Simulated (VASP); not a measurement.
# CoPd (R-3m) in VASP: a series of runs

CoPd is run at these levels: PBEsol; tasks: single point.

Program: VASP 6.6.1. These are calculated values, not measurements. Logs are shortened: lines on timing, memory, paths and dates and some standing lists are left out, and cuts for length are marked.

## Step 1: The cell of the first run

The structure is trigonal, space group R-3m (No. 166). Conventional cell: a = 2.710 Å, b = 2.710 Å, c = 12.967 Å, α = 90.00°, β = 90.00°, γ = 120.00°. Co (site symmetry -3m) has 6 Pd at 2.67 Å and 6 Co at 2.71 Å within 3.5 Å. Pd (site symmetry -3m) has 6 Co at 2.67 Å and 6 Pd at 2.71 Å within 3.5 Å.

## Step 2: Single point, PBEsol, collinear spin, ferromagnetic start

INCAR

```
  PREC = Accurate
  ENCUT = 520
  EDIFF = 1E-6
  ISMEAR = -1
  SIGMA = 0.1
  LREAL = False
  LASPH = True
  NELM = 150
  ALGO = Normal
  ISIF = 2
  LWAVE = False
  LCHARG = False
  ISPIN = 2
  MAGMOM = 3.2 0
  LORBIT = 11
  LMAXMIX = 4
  GGA = PS
  NBANDS = 20
```

KPOINTS

```
regular mesh
0
Gamma
  12 12 12
```

POSCAR

```
CoPd
1.0
    1.3548467837      0.7822211608      4.3223567609
   -1.3548467837      0.7822211608      4.3223567609
    0.0000000000     -1.5644423116      4.3223567609
Co Pd
1 1
Direct
    0.0000000000      0.0000000000      0.0000000000
    0.5000000000      0.5000000000      0.5000000000
```

Potentials or basis: VASP PAW PBE potentials, release 64 (Co, Pd).

The run is started by

```
$ cat potpaw_PBE.64/Co/POTCAR potpaw_PBE.64/Pd/POTCAR > POTCAR
$ mpirun -np 1 vasp_std > vasp.out
```

OUTCAR:

```text
PREC = Accurate
   ENCUT = 520
   EDIFF = 1E-6
   ISMEAR = -1
   LREAL = False
   LASPH = True
   NELM = 150
   ISIF = 2
   ISPIN = 2
   LORBIT = 11
   GGA = PS

 ion  position               nearest neighbor table
   1  0.000  0.000  0.000-   2 2.67   2 2.67   2 2.67   2 2.67   2 2.67   2 2.67
   2  0.500  0.500  0.500-   1 2.67   1 2.67   1 2.67   1 2.67   1 2.67   1 2.67

  LATTYP: Found a trigonal (rhomboedric) cell.
 ALAT       =     4.5967649190
 COS(alpha) =     0.8262576152

  Lattice vectors:

 A1 = (   1.3548467837,   0.7822211608,   4.3223567609)
 A2 = (  -1.3548467837,   0.7822211608,   4.3223567609)
 A3 = (   0.0000000000,  -1.5644423116,   4.3223567609)

Analysis of symmetry for initial positions (statically):
=====================================================================
 Subroutine PRICEL returns:
 Original cell was already a primitive cell.

 Routine SETGRP: Setting up the symmetry group for a
 trigonal (rhombohedral) supercell.

 Subroutine GETGRP returns: Found 12 space group operations
 (whereof 12 operations were pure point group operations)
 out of a pool of 12 trial point group operations.

The static configuration has the point symmetry D_3d.

Analysis of symmetry for dynamics (positions and initial velocities):
=====================================================================
 Subroutine PRICEL returns:
 Original cell was already a primitive cell.

 Routine SETGRP: Setting up the symmetry group for a
 trigonal (rhombohedral) supercell.

 Subroutine GETGRP returns: Found 12 space group operations
 (whereof 12 operations were pure point group operations)
 out of a pool of 12 trial point group operations.

The dynamic configuration has the point symmetry D_3d.

Analysis of structural, dynamic, and magnetic symmetry:
=====================================================================
 Subroutine PRICEL returns:
 Original cell was already a primitive cell.

 Routine SETGRP: Setting up the symmetry group for a
 trigonal (rhombohedral) supercell.

 Subroutine GETGRP returns: Found 12 space group operations
 (whereof 12 operations were pure point group operations)
 out of a pool of 12 trial point group operations.

The overall configuration has the point symmetry D_3d.

 Subroutine INISYM returns: Found 12 space group operations
 (whereof 12 operations are pure point group operations),
 and found     1 'primitive' translations

----------------------------------------------------------------------------------------

                                     Primitive cell

  volume of cell :      27.4847

  direct lattice vectors                    reciprocal lattice vectors
     1.354846784  0.782221161  4.322356761     0.369045420  0.213068472  0.077118422
    -1.354846784  0.782221161  4.322356761    -0.369045420  0.213068472  0.077118422
     0.000000000 -1.564442312  4.322356761     0.000000000 -0.426136944  0.077118422

  length of vectors
     4.596764919  4.596764919  4.596764918     0.433058826  0.433058826  0.433058825

  position of ions in fractional coordinates (direct lattice)
     0.000000000  0.000000000  0.000000000
     0.500000000  0.500000000  0.500000000

  ion indices of the primitive-cell ions
   primitive index   ion index
                 1           1
                 2           2

----------------------------------------------------------------------------------------

 KPOINTS: regular mesh

Automatic generation of k-mesh.
 Grid dimensions read from file:
 generate k-points for:   12   12   12

 Generating k-lattice:

  Cartesian coordinates                     Fractional coordinates (reciprocal lattice)
     0.030753785  0.017755706  0.006426535     0.083333333 -0.000000000  0.000000000
    -0.030753785  0.017755706  0.006426535    -0.000000000  0.083333333  0.000000000
     0.000000000 -0.035511412  0.006426535     0.000000000  0.000000000  0.083333333

  Length of vectors
     0.036088235  0.036088235  0.036088235

  Shift w.r.t. Gamma in fractional coordinates (k-lattice)
     0.000000000  0.000000000  0.000000000

 Subroutine IBZKPT returns following result:
 ===========================================

 Found    189 irreducible k-points:

 Following reciprocal coordinates:
            Coordinates               Weight
  0.000000  0.000000  0.000000      1.000000
  0.083333  0.000000  0.000000      6.000000
  0.166667  0.000000 -0.000000      6.000000
  0.250000  0.000000 -0.000000      6.000000
  0.333333  0.000000  0.000000      6.000000
  0.416667  0.000000 -0.000000      6.000000
[... 16 lines left out ...]
  0.500000  0.166667  0.000000     12.000000
 -0.416667  0.166667  0.000000     12.000000
 [... further k-points ...]
   k-points           NKPTS =    189   k-points in BZ     NKDIM =    189   number of bands    NBANDS=     20
   number of dos      NEDOS =    301   number of ions     NIONS =      2
   total plane-waves  NPLWV =  46656
   dimension x,y,z NGX =    36 NGY =   36 NGZ =   36
   dimension x,y,z NGXF=    72 NGYF=   72 NGZF=   72
   ions per type =               1   1
   NGX,Y,Z   is equivalent  to a cutoff of  13.02, 13.02, 13.02 a.u.
   NGXF,Y,Z  is equivalent  to a cutoff of  26.04, 26.04, 26.04 a.u.
 SYSTEM =  unknown system
   PREC   = accura    normal or accurate (medium, high low for compatibility)
   ISTART =      0    job   : 0-new  1-cont  2-samecut
   ICHARG =      2    charge: 1-file 2-atom 10-const
   ISPIN  =      2    spin polarized calculation?
   LNONCOLLINEAR =      F non collinear calculations
   LSORBIT =      F    spin-orbit coupling
   LASPH  =      T    aspherical Exc in radial PAW
   ENCUT  =  520.0 eV  38.22 Ry    6.18 a.u.   8.55  8.55  8.55*2*pi/ulx,y,z
   NELM   =    150;   NELMIN=  2; NELMDL= -5     # of ELM steps
   EDIFF  = 0.1E-05   stopping-criterion for ELM
   LREAL  =      F    real-space projection
   EDIFFG = 0.1E-04   stopping-criterion for IOM
   NSW    =      0    number of steps for IOM
   IBRION =     -1    ionic relax: 0-MD 1-quasi-New 2-CG
   NFREE  =      0    steps in history (QN), initial steepest desc. (CG)
   ISIF   =      2    stress and relaxation
   ISYM   =      2    0-nonsym 1-usesym 2-fastsym
   POTIM  = 0.5000    time-step for ionic-motion
   TEBEG  =    0.0;   TEEND  =   0.0 temperature during run
   PSTRESS=    0.0 pullay stress
   NELECT =      19.0000    total number of electrons
   NUPDOWN=      -1.0000    fix difference up-down
   EMIN   =  10.00;   EMAX   =-10.00  energy-range for DOS
   EFERMI =   0.00;   METHOD = LEGACY
   ISMEAR =    -1;   SIGMA  =   0.10  broadening in eV -4-tet -1-fermi 0-gaus
   EFERMI_NEDOS =   21; number of points for ismear=-14 and -15
   IALGO  =     38    algorithm
   IMIX   =      4    mixing-type and parameters
     AMIX     =   0.40;   BMIX     =  1.00
     AMIX_MAG =   1.60;   BMIX_MAG =  1.00
  volume/ion in A,a.u.               =      13.74        92.74
  Fermi-wavevector in a.u.,A,eV,Ry     =   1.447534  2.735443 28.509039  2.095355
  Thomas-Fermi vector in A             =   2.565478
   LORBIT       =     11    0 simple, 1 ext, 2 COOP (PROOUT), +10 PAW based schemes
   GGA     = PS    functional components
   LHFCALC =     F    Hartree Fock is set to
   AEXX    =    0.0000 exact exchange contribution
   IVDW    =     0    specifies the selected vdW correction
   LEPSILON=     F    determine dielectric tensor
   LRPA    =     F    only Hartree local field effects (RPA)
 spin polarized calculation
  energy-cutoff  :      520.00
  volume of cell :       27.48
 maximum number of plane-waves:       753
 NGX is ok and might be reduce to    36
   NGX = 17   NGY = 17   NGZ = 17

 number of electron      19.0000001 magnetization       2.1769321

 Free energy of the ion-electron system (eV)
  ---------------------------------------------------
  ext. energy  EPLUGINS =         0.00000000
  ---------------------------------------------------
  free energy    TOTEN  =       -13.42476297 eV

  energy without entropy =      -13.33784073  energy(sigma->0) =      -13.38130185

 E-fermi :   9.1704     XC(G=0): -13.0421

 val. band max:        9.1662772544   @ k =  -0.1667  -0.4167   0.0833
 cond. band min:       9.1714973283   @ k =  -0.0833   0.4167   0.0833
 fundamental gap:      0.0052200739
 Fermi energy:         9.1703924267

 spin component 1

 k-point     1 :       0.0000    0.0000    0.0000
  band No.  band energies     occupation
      1       1.2307      1.00000
      2       3.7123      1.00000
      3       5.8439      1.00000
      4       5.8439      1.00000
      5       6.3621      1.00000
      6       6.3621      1.00000
[... 12 lines left out ...]
     19      32.5511      0.00000
     20      33.2446      0.00000
[... 507 lines left out ...]
 k-point    24 :      -0.4167    0.1667    0.0000
  band No.  band energies     occupation
      1       4.4628      1.00000
      2       4.6315      1.00000
      3       5.4199      1.00000
      4       5.5862      1.00000
      5       5.9851      1.00000
      6       6.0695      1.00000
[... 12 lines left out ...]
     19      31.1036      0.00000
     20      33.0214      0.00000

 [... further k-points ...]

 spin component 2

 k-point     1 :       0.0000    0.0000    0.0000
  band No.  band energies     occupation
      1       1.2821      1.00000
      2       4.0102      1.00000
      3       6.1754      1.00000
      4       6.1754      1.00000
      5       7.3735      1.00000
      6       7.3735      1.00000
[... 12 lines left out ...]
     19      32.5073      0.00000
     20      33.2274      0.00000
[... 507 lines left out ...]
 k-point    24 :      -0.4167    0.1667    0.0000
  band No.  band energies     occupation
      1       4.6229      1.00000
      2       4.8648      1.00000
      3       6.0321      1.00000
      4       6.2995      1.00000
      5       6.6155      1.00000
      6       7.4812      1.00000
[... 12 lines left out ...]
     19      31.2884      0.00000
     20      33.1073      0.00000

 [... further k-points ...]

------------------------ aborting loop because EDIFF is reached ----------------------------------------

  FORCE on cell =-STRESS in cart. coord.  units (eV):
  Direction    XX          YY          ZZ          XY          YZ          ZX
  --------------------------------------------------------------------------------------
  -------------------------------------------------------------------------------------
  Total       -2.2779088     -2.2779088     -2.1273347      0.0000000     -0.0000000      0.0000000
  in kB     -132.7869220   -132.7869227   -124.0094568      0.0000000     -0.0000001      0.0000000
  external PRESSURE =    -129.8611005 kB  Pullay stress =       0.0000000 kB

 VOLUME and BASIS-vectors are now :
 -----------------------------------------------------------------------------
  energy-cutoff  :      520.00
  volume of cell :       27.48
      direct lattice vectors                 reciprocal lattice vectors
     1.354846784  0.782221161  4.322356761     0.369045420  0.213068472  0.077118422
    -1.354846784  0.782221161  4.322356761    -0.369045420  0.213068472  0.077118422
     0.000000000 -1.564442312  4.322356761     0.000000000 -0.426136944  0.077118422

 POSITION                                       TOTAL-FORCE (eV/Angst)
 -----------------------------------------------------------------------------------
      0.00000      0.00000      0.00000         0.000000     -0.000000     -0.000000
      0.00000      0.00000      6.48354        -0.000000      0.000000      0.000000
 -----------------------------------------------------------------------------------
    total drift:                                0.000000     -0.000000      0.000000

  FREE ENERGIE OF THE ION-ELECTRON SYSTEM (eV)
  ---------------------------------------------------
  free  energy   TOTEN  =       -13.4247629651 eV

  energy  without entropy=      -13.3378407273  energy(sigma->0) =      -13.38130185

 total charge

# of ion       s       p       d       tot
------------------------------------------
    1        0.411   0.371   7.157   7.938
    2        0.518   0.546   8.459   9.523
--------------------------------------------------
tot          0.929   0.916  15.616  17.461

 magnetization (x)

# of ion       s       p       d       tot
------------------------------------------
    1       -0.006  -0.021   1.967   1.941
    2       -0.010  -0.038   0.313   0.264
--------------------------------------------------
tot         -0.016  -0.059   2.280   2.205
```

Run time: 3.4 min. Hardware: 1 thread of Intel Xeon 6975P-C (Granite Rapids), shared host; peak memory 0.36 GiB.

Results:

```yaml
Free_energy: -13.4248 eV
Pressure: -13.0 GPa
Net_moment: 2.18 μB per cell
Site_moments: Co +1.94; Pd +0.26 μB
Valence_electrons_inside_the_program's_atomic_spheres: Co 7.94; Pd 9.52
```

Caveat: the cell stands under tension; the PAW data sets were made with another functional, which shifts forces and pressure a little.

## Step 3: Single point, PBEsol, collinear spin, ferromagnetic start

This run uses another cell than the first one, of 14.01 Å³/atom.

INCAR

```
PREC = Accurate
ENCUT = 520
EDIFF = 1E-6
ISMEAR = -1
SIGMA = 0.1
LREAL = F
LASPH = T
NELM = 150
ALGO = Normal
ISIF = 2
LWAVE = F
LCHARG = F
ISPIN = 2
MAGMOM = 3.2 0
LORBIT = 11
LMAXMIX = 4
GGA = PS
NBANDS = 20
```

KPOINTS is that of step 2.

POSCAR

```
CoPd
1.0
    1.3636447367      0.7873006614      4.3504247991
   -1.3636447367      0.7873006614      4.3504247991
    0.0000000000     -1.5746013126      4.3504247991
Co Pd
1 1
Direct
    0.0000000000      0.0000000000      0.0000000000
    0.5000000000      0.5000000000      0.5000000000
```

Potentials or basis: VASP PAW PBE potentials, release 64 (Co, Pd).

The run is started by

```
$ cat potpaw_PBE.64/Co/POTCAR potpaw_PBE.64/Pd/POTCAR > POTCAR
$ mpirun -np 1 vasp_std > vasp.out
```

Wall time 2.9 min (1 thread of Intel Xeon 6975P-C (Granite Rapids), shared host); peak memory 0.37 GiB.

The run converged. Its results:

- Free energy: -13.3768 eV
- Pressure: -15.5 GPa
- Net moment: 2.19 μB per cell
- Site moments: Co +1.96; Pd +0.27 μB
- Valence electrons inside the program's atomic spheres: Co 7.91; Pd 9.48

Stress tensor (GPa, compression positive):
```
-15.80   0.00   0.00
  0.00 -15.80   0.00
  0.00   0.00 -15.06
```

Levels at points of the mesh, in eV from the Fermi level:
Spin up:
```
           k point  band 9  band 10  band 11  band 12  band 13  band 14
(0.00, 0.00, 0.00)   -1.77    -0.84    -0.84     0.34     5.98    17.04
(0.50, 0.00, 0.00)   -1.22    -0.27     1.81     2.89     7.25     8.93
(0.50, 0.50, 0.00)   -0.61    -0.24     0.05     2.53     5.50     9.06
(0.50, 0.50, 0.50)   -1.89    -1.89    -1.48    -1.48    12.81    14.84
```
Spin down:
| k point | band 5 | band 6 | band 7 | band 8 | band 9 | band 10 | band 11 | band 12 |
| --- | --- | --- | --- | --- | --- | --- | --- | --- |
| (0.00, 0.00, 0.00) | -1.75 | -1.75 | -1.32 | -0.22 | -0.22 | 0.37 | 0.67 | 0.67 |
| (0.50, 0.00, 0.00) | -1.84 | -1.75 | -0.93 | -0.08 | -0.05 | 0.84 | 2.82 | 3.04 |
| (0.50, 0.50, 0.00) | -1.32 | -0.07 | 0.05 | 0.50 | 0.68 | 0.77 | 0.90 | 2.58 |
| (0.50, 0.50, 0.50) | -2.80 | -1.26 | -1.26 | -1.15 | -0.57 | -0.57 | 0.23 | 0.23 |

Caveat: the cell stands under tension; the PAW data sets were made with another functional, which shifts forces and pressure a little.

(Part 1 of 2 ends here.)
